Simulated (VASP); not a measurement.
# Ta2O5 (P1) in VASP: single point with PBEsol

Aim: the single point of Ta2O5 with PBEsol.

Everything below comes from runs of VASP 6.6.1. Logs are shortened: lines on timing, memory, paths and dates and some standing lists are left out, and cuts for length are marked.

### 1 The cell of the first run

The typed cell holds 7 atoms: a = 3.760 Å, b = 3.938 Å, c = 5.992 Å, α = 88.73°, β = 90.91°, γ = 89.98°.

### 2 Single point, PBEsol (atoms moved at random and the cell strained at random)

INCAR reads:

```
ALGO = Normal
EDIFF = 1E-6
ENCUT = 600
GGA = PS
GGA_COMPAT = False
ISIF = 2
ISMEAR = 0
LASPH = True
LCHARG = False
LREAL = False
LWAVE = False
NBANDS = 37
NELM = 120
PREC = Accurate
SIGMA = 0.03
```

KPOINTS reads:

```
k-points
0
Gamma
  8 8 4
```

POSCAR reads:

```
Ta2O5
1.0
    3.7602421796      0.0008705906     -0.0282890377
    0.0009154491      3.9373129037      0.0417757739
   -0.0495906716      0.0696443819      5.9909525951
Ta O
2 5
Direct
    0.5075893292     -0.0037269931      0.4994641223
   -0.0010393851      0.0045258733      0.0021041125
    0.5002358504      0.5043233783      0.5002969059
   -0.0049850735     -0.0047390036      0.6804951456
    0.0024845738      0.4923681583      0.0028532667
    0.4954485575     -0.0003643436     -0.0039847926
    0.0002661478      0.0076129303      0.3187712397
```

Potentials or basis: VASP PAW PBE potentials, release 64 (Ta_sv_GW, O).

The run is started by

```bash
> cat potpaw_PBE.64/Ta_sv_GW/POTCAR potpaw_PBE.64/O/POTCAR > POTCAR
> mpirun -np 1 vasp_std > vasp.out
```

OUTCAR:

```text
EDIFF = 1E-6
   ENCUT = 600
   GGA = PS
   ISIF = 2
   ISMEAR = 0
   LASPH = True
   LREAL = False
   NELM = 120
   PREC = Accurate

 ion  position               nearest neighbor table
   1  0.508  0.996  0.499-   3 1.94   3 2.00   4 2.11   7 2.16   7 2.18   4 2.23
   2  0.999  0.005  0.002-   6 1.87   6 1.89   7 1.90   5 1.92   4 1.93   5 2.02
   3  0.500  0.504  0.500-   1 1.94   1 2.00
   4  0.995  0.995  0.680-   2 1.93   1 2.11   1 2.23
   5  0.002  0.492  0.003-   2 1.92   2 2.02
   6  0.495  1.000  0.996-   2 1.87   2 1.89
   7  0.000  0.008  0.319-   2 1.90   1 2.16   1 2.18

  LATTYP: Found a triclinic cell.
 ALAT       =     7.0960633814
 B/A-ratio  =     0.5548900027
 C/A-ratio  =     0.5299203923
 COS(alpha) =     0.0003841759
 COS(beta)  =     0.0135505668
 COS(gamma) =     0.5361203418

  Lattice vectors:

 A1 = (   0.0505061207,   3.8676685218,  -5.9491768212)
 A2 = (   0.0009154491,   3.9373129037,   0.0417757739)
 A3 = (   3.7602421796,   0.0008705906,  -0.0282890377)

Analysis of symmetry for initial positions (statically):
=====================================================================
 Subroutine PRICEL returns:
 Original cell was already a primitive cell.

 Routine SETGRP: Setting up the symmetry group for a
 triclinic supercell.

 Subroutine GETGRP returns: Found  1 space group operations
 (whereof  1 operations were pure point group operations)
 out of a pool of  2 trial point group operations.

The static configuration has the point symmetry C_1 .

Analysis of symmetry for dynamics (positions and initial velocities):
=====================================================================
 Subroutine PRICEL returns:
 Original cell was already a primitive cell.

 Routine SETGRP: Setting up the symmetry group for a
 triclinic supercell.

 Subroutine GETGRP returns: Found  1 space group operations
 (whereof  1 operations were pure point group operations)
 out of a pool of  2 trial point group operations.

The dynamic configuration has the point symmetry C_1 .

 Subroutine INISYM returns: Found  1 space group operations
 (whereof  1 operations are pure point group operations),
 and found     1 'primitive' translations

----------------------------------------------------------------------------------------

                                     Primitive cell

  volume of cell :      88.6811

  direct lattice vectors                    reciprocal lattice vectors
     3.760242180  0.000870591 -0.028289038     0.265956907 -0.000085205  0.002202474
     0.000915449  3.937312904  0.041775774    -0.000081030  0.254011679 -0.002953538
    -0.049590672  0.069644382  5.990952595     0.001256403 -0.001771662  0.166949358

  length of vectors
     3.760348691  3.937534629  5.991562615     0.265966040  0.254028862  0.166963486

  position of ions in fractional coordinates (direct lattice)
     0.507589329  0.996273007  0.499464122
     0.998960615  0.004525873  0.002104112
     0.500235850  0.504323378  0.500296906
     0.995014926  0.995260996  0.680495146
     0.002484574  0.492368158  0.002853267
     0.495448557  0.999635656  0.996015207
     0.000266148  0.007612930  0.318771240

  ion indices of the primitive-cell ions
   primitive index   ion index
                 1           1
                 2           2
                 3           3
                 4           4
                 5           5
                 6           6
                 7           7

----------------------------------------------------------------------------------------

 KPOINTS: k-points

Automatic generation of k-mesh.
 Grid dimensions read from file:
 generate k-points for:    8    8    4

 Generating k-lattice:

  Cartesian coordinates                     Fractional coordinates (reciprocal lattice)
     0.033244613 -0.000010651  0.000275309     0.125000000  0.000000000  0.000000000
    -0.000010129  0.031751460 -0.000369192     0.000000000  0.125000000 -0.000000000
     0.000314101 -0.000442916  0.041737340     0.000000000  0.000000000  0.250000000

  Length of vectors
     0.033245755  0.031753608  0.041740871

  Shift w.r.t. Gamma in fractional coordinates (k-lattice)
     0.000000000  0.000000000  0.000000000

 Subroutine IBZKPT returns following result:
 ===========================================

 Found    132 irreducible k-points:

 Following reciprocal coordinates:
            Coordinates               Weight
  0.000000  0.000000  0.000000      1.000000
  0.125000  0.000000 -0.000000      2.000000
  0.250000  0.000000 -0.000000      2.000000
  0.375000 -0.000000  0.000000      2.000000
  0.500000  0.000000 -0.000000      1.000000
  0.000000  0.125000  0.000000      2.000000
[... 16 lines left out ...]
  0.125000  0.375000  0.000000      2.000000
  0.250000  0.375000  0.000000      2.000000
 [... further k-points ...]
   k-points           NKPTS =    132   k-points in BZ     NKDIM =    132   number of bands    NBANDS=     37
   number of dos      NEDOS =    301   number of ions     NIONS =      7
   total plane-waves  NPLWV =  46080
   dimension x,y,z NGX =    30 NGY =   32 NGZ =   48
   dimension x,y,z NGXF=    60 NGYF=   64 NGZF=   96
   ions per type =               2   5
   NGX,Y,Z   is equivalent  to a cutoff of  13.26, 13.51, 13.32 a.u.
   NGXF,Y,Z  is equivalent  to a cutoff of  26.53, 27.02, 26.64 a.u.
 SYSTEM =  unknown system
   PREC   = accura    normal or accurate (medium, high low for compatibility)
   ISTART =      0    job   : 0-new  1-cont  2-samecut
   ICHARG =      2    charge: 1-file 2-atom 10-const
   ISPIN  =      1    spin polarized calculation?
   LNONCOLLINEAR =      F non collinear calculations
   LSORBIT =      F    spin-orbit coupling
   LASPH  =      T    aspherical Exc in radial PAW
   ENCUT  =  600.0 eV  44.10 Ry    6.64 a.u.   7.51  7.86 11.97*2*pi/ulx,y,z
   NELM   =    120;   NELMIN=  2; NELMDL= -5     # of ELM steps
   EDIFF  = 0.1E-05   stopping-criterion for ELM
   LREAL  =      F    real-space projection
   EDIFFG = 0.1E-04   stopping-criterion for IOM
   NSW    =      0    number of steps for IOM
   IBRION =     -1    ionic relax: 0-MD 1-quasi-New 2-CG
   NFREE  =      0    steps in history (QN), initial steepest desc. (CG)
   ISIF   =      2    stress and relaxation
   ISYM   =      2    0-nonsym 1-usesym 2-fastsym
   POTIM  = 0.5000    time-step for ionic-motion
   TEBEG  =    0.0;   TEEND  =   0.0 temperature during run
   PSTRESS=    0.0 pullay stress
   NELECT =      56.0000    total number of electrons
   NUPDOWN=      -1.0000    fix difference up-down
   EMIN   =  10.00;   EMAX   =-10.00  energy-range for DOS
   EFERMI =   0.00;   METHOD = LEGACY
   ISMEAR =     0;   SIGMA  =   0.03  broadening in eV -4-tet -1-fermi 0-gaus
   EFERMI_NEDOS =   21; number of points for ismear=-14 and -15
   IALGO  =     38    algorithm
   IMIX   =      4    mixing-type and parameters
     AMIX     =   0.40;   BMIX     =  1.00
     AMIX_MAG =   1.60;   BMIX_MAG =  1.00
  volume/ion in A,a.u.               =      12.67        85.49
  Fermi-wavevector in a.u.,A,eV,Ry     =   1.404518  2.654153 26.839800  1.972670
  Thomas-Fermi vector in A             =   2.527071
   LORBIT       =      0    0 simple, 1 ext, 2 COOP (PROOUT), +10 PAW based schemes
   GGA     = PS    functional components
   LHFCALC =     F    Hartree Fock is set to
   AEXX    =    0.0000 exact exchange contribution
   IVDW    =     0    specifies the selected vdW correction
   LEPSILON=     F    determine dielectric tensor
   LRPA    =     F    only Hartree local field effects (RPA)
 non-spin polarized calculation
 Gauss-broadening in eV      SIGMA  =   0.03
  energy-cutoff  :      600.00
  volume of cell :       88.68
 maximum number of plane-waves:      2990
   NGX = 15   NGY = 15   NGZ = 23

 number of electron      56.0000006 magnetization

 Free energy of the ion-electron system (eV)
  ---------------------------------------------------
  ext. energy  EPLUGINS =         0.00000000
  ---------------------------------------------------
  free energy    TOTEN  =       -73.48175237 eV

  energy without entropy =      -73.48174990  energy(sigma->0) =      -73.48175114

 E-fermi :   4.6097     XC(G=0): -11.0158

 val. band max:        4.5408660854   @ k =   0.5000   0.5000   0.0000
 cond. band min:       4.6700076914   @ k =   0.5000   0.0000  -0.0000
 fundamental gap:      0.1291416060
 Fermi energy:         4.6097088411

 k-point     1 :       0.0000    0.0000    0.0000
  band No.  band energies     occupation
      1     -65.7290      2.00000
      2     -62.9312      2.00000
      3     -32.2301      2.00000
      4     -31.9350      2.00000
      5     -31.8454      2.00000
      6     -29.8157      2.00000
[... 29 lines left out ...]
     36      10.2436      0.00000
     37      11.0313      0.00000

 k-point     2 :       0.1250    0.0000   -0.0000
  band No.  band energies     occupation
      1     -65.7288      2.00000
      2     -62.9310      2.00000
      3     -32.2275      2.00000
      4     -31.9344      2.00000
      5     -31.8600      2.00000
      6     -29.8154      2.00000
[... 29 lines left out ...]
     36      10.4153      0.00000
     37      10.5676      0.00000

 k-point     3 :       0.2500    0.0000   -0.0000
  band No.  band energies     occupation
      1     -65.7283      2.00000
      2     -62.9304      2.00000
      3     -32.2212      2.00000
      4     -31.9330      2.00000
      5     -31.8950      2.00000
      6     -29.8285      2.00000
[... 29 lines left out ...]
     36       9.8086      0.00000
     37      11.0871      0.00000
[... 761 lines left out ...]
 k-point    23 :       0.1250    0.3750    0.0000
  band No.  band energies     occupation
      1     -65.7283      2.00000
      2     -62.9304      2.00000
      3     -32.2244      2.00000
      4     -32.0125      2.00000
      5     -31.8570      2.00000
      6     -29.8118      2.00000
[... 29 lines left out ...]
     36      10.7903      0.00000
     37      12.7007      0.00000

 k-point    24 :       0.2500    0.3750    0.0000
  band No.  band energies     occupation
      1     -65.7278      2.00000
      2     -62.9298      2.00000
      3     -32.2182      2.00000
      4     -32.0109      2.00000
      5     -31.8918      2.00000
      6     -29.8250      2.00000
[... 29 lines left out ...]
     36      11.1939      0.00000
     37      12.9290      0.00000

 [... further k-points ...]
[... 5 lines left out ...]
  --------------------------------------------------------------------------------------
  -------------------------------------------------------------------------------------
  Total       -3.2318572     -7.3068580     13.3554194     -0.0335148     -0.5529090      0.3949803
  in kB      -58.3890999   -132.0110477    241.2887885     -0.6055021     -9.9892596      7.1360029
  external PRESSURE =      16.9628803 kB  Pullay stress =       0.0000000 kB

 VOLUME and BASIS-vectors are now :
 -----------------------------------------------------------------------------
  energy-cutoff  :      600.00
  volume of cell :       88.68
      direct lattice vectors                 reciprocal lattice vectors
     3.760242180  0.000870591 -0.028289038     0.265956907 -0.000085205  0.002202474
     0.000915449  3.937312904  0.041775774    -0.000081030  0.254011679 -0.002953538
    -0.049590672  0.069644382  5.990952595     0.001256403 -0.001771662  0.166949358

 POSITION                                       TOTAL-FORCE (eV/Angst)
 -----------------------------------------------------------------------------------
      1.88480      3.95787      3.01953         0.437029     -0.130495      0.287125
      3.75623      0.01884     -0.01546        -0.277425      0.090929     -0.468909
      1.85666      2.02096      3.00417        -0.054468      0.060042     -0.052895
      3.70866      3.96691      4.09024        -0.326898     -0.000958     -1.517146
      0.00965      1.93881      0.03759        -0.109190      0.469937     -0.026662
      1.81453      4.00568      5.99482         0.511346     -0.272176     -0.133071
     -0.01480      0.05218      1.91005        -0.180393     -0.217280      1.911558
 -----------------------------------------------------------------------------------
    total drift:                               -0.000272      0.000092     -0.000196

  FREE ENERGIE OF THE ION-ELECTRON SYSTEM (eV)
  ---------------------------------------------------
  free  energy   TOTEN  =       -73.4817523730 eV

  energy  without entropy=      -73.4817499009  energy(sigma->0) =      -73.48175114
```

Run time: 9.9 min. Hardware: 1 thread of Intel Xeon Platinum 8488C (Sapphire Rapids), shared host; peak memory 0.53 GiB.

Results:

```
Free energy            : -73.4818 eV
Pressure               : 1.7 GPa
Largest force          : 1.932 eV/Å
Band gap on the k mesh : 0.13 eV (least direct gap 0.19 eV)
```

Forces on the atoms (eV/Å):
```
Ta   0.437 -0.130  0.287
Ta  -0.277  0.091 -0.469
O   -0.054  0.060 -0.053
O   -0.327 -0.001 -1.517
O   -0.109  0.470 -0.027
O    0.511 -0.272 -0.133
O   -0.180 -0.217  1.912
```

Stress tensor (GPa, compression positive):
```
 -5.84  -0.06   0.71
 -0.06 -13.20  -1.00
  0.71  -1.00  24.13
```

Levels at points of the mesh, in eV from the valence-band top:
```csv
k point,band 25,band 26,band 27,band 28,band 29,band 30,band 31,band 32
"(0.00, 0.00, 0.00)",-1.29,-0.82,-0.65,-0.62,0.23,0.64,0.99,2.29
"(0.50, 0.00, 0.00)",-1.89,-1.43,-1.18,-0.99,0.13,0.17,2.30,2.96
"(0.00, 0.50, 0.00)",-2.36,-2.00,-0.93,-0.58,0.46,2.33,3.45,3.52
"(0.50, 0.50, 0.00)",-1.79,-1.74,-0.55,0.00,0.19,2.97,3.12,4.08
"(0.00, 0.00, 0.50)",-2.21,-1.14,-0.84,-0.66,0.66,1.30,1.46,2.32
"(0.50, 0.00, 0.50)",-2.49,-1.29,-1.06,-0.94,0.26,0.96,1.36,2.74
"(0.00, 0.50, 0.50)",-2.38,-2.06,-1.84,-1.08,1.63,3.21,3.46,3.54
"(0.50, 0.50, 0.50)",-3.15,-2.54,-0.79,0.00,1.04,2.81,3.17,3.97
```

Caveat: the cell differs from its parent crystal (atoms moved at random and the cell strained at random); the PAW data sets were made with another functional, which shifts forces and pressure a little; spin-orbit coupling is left out, which moves the levels of the heavy elements.
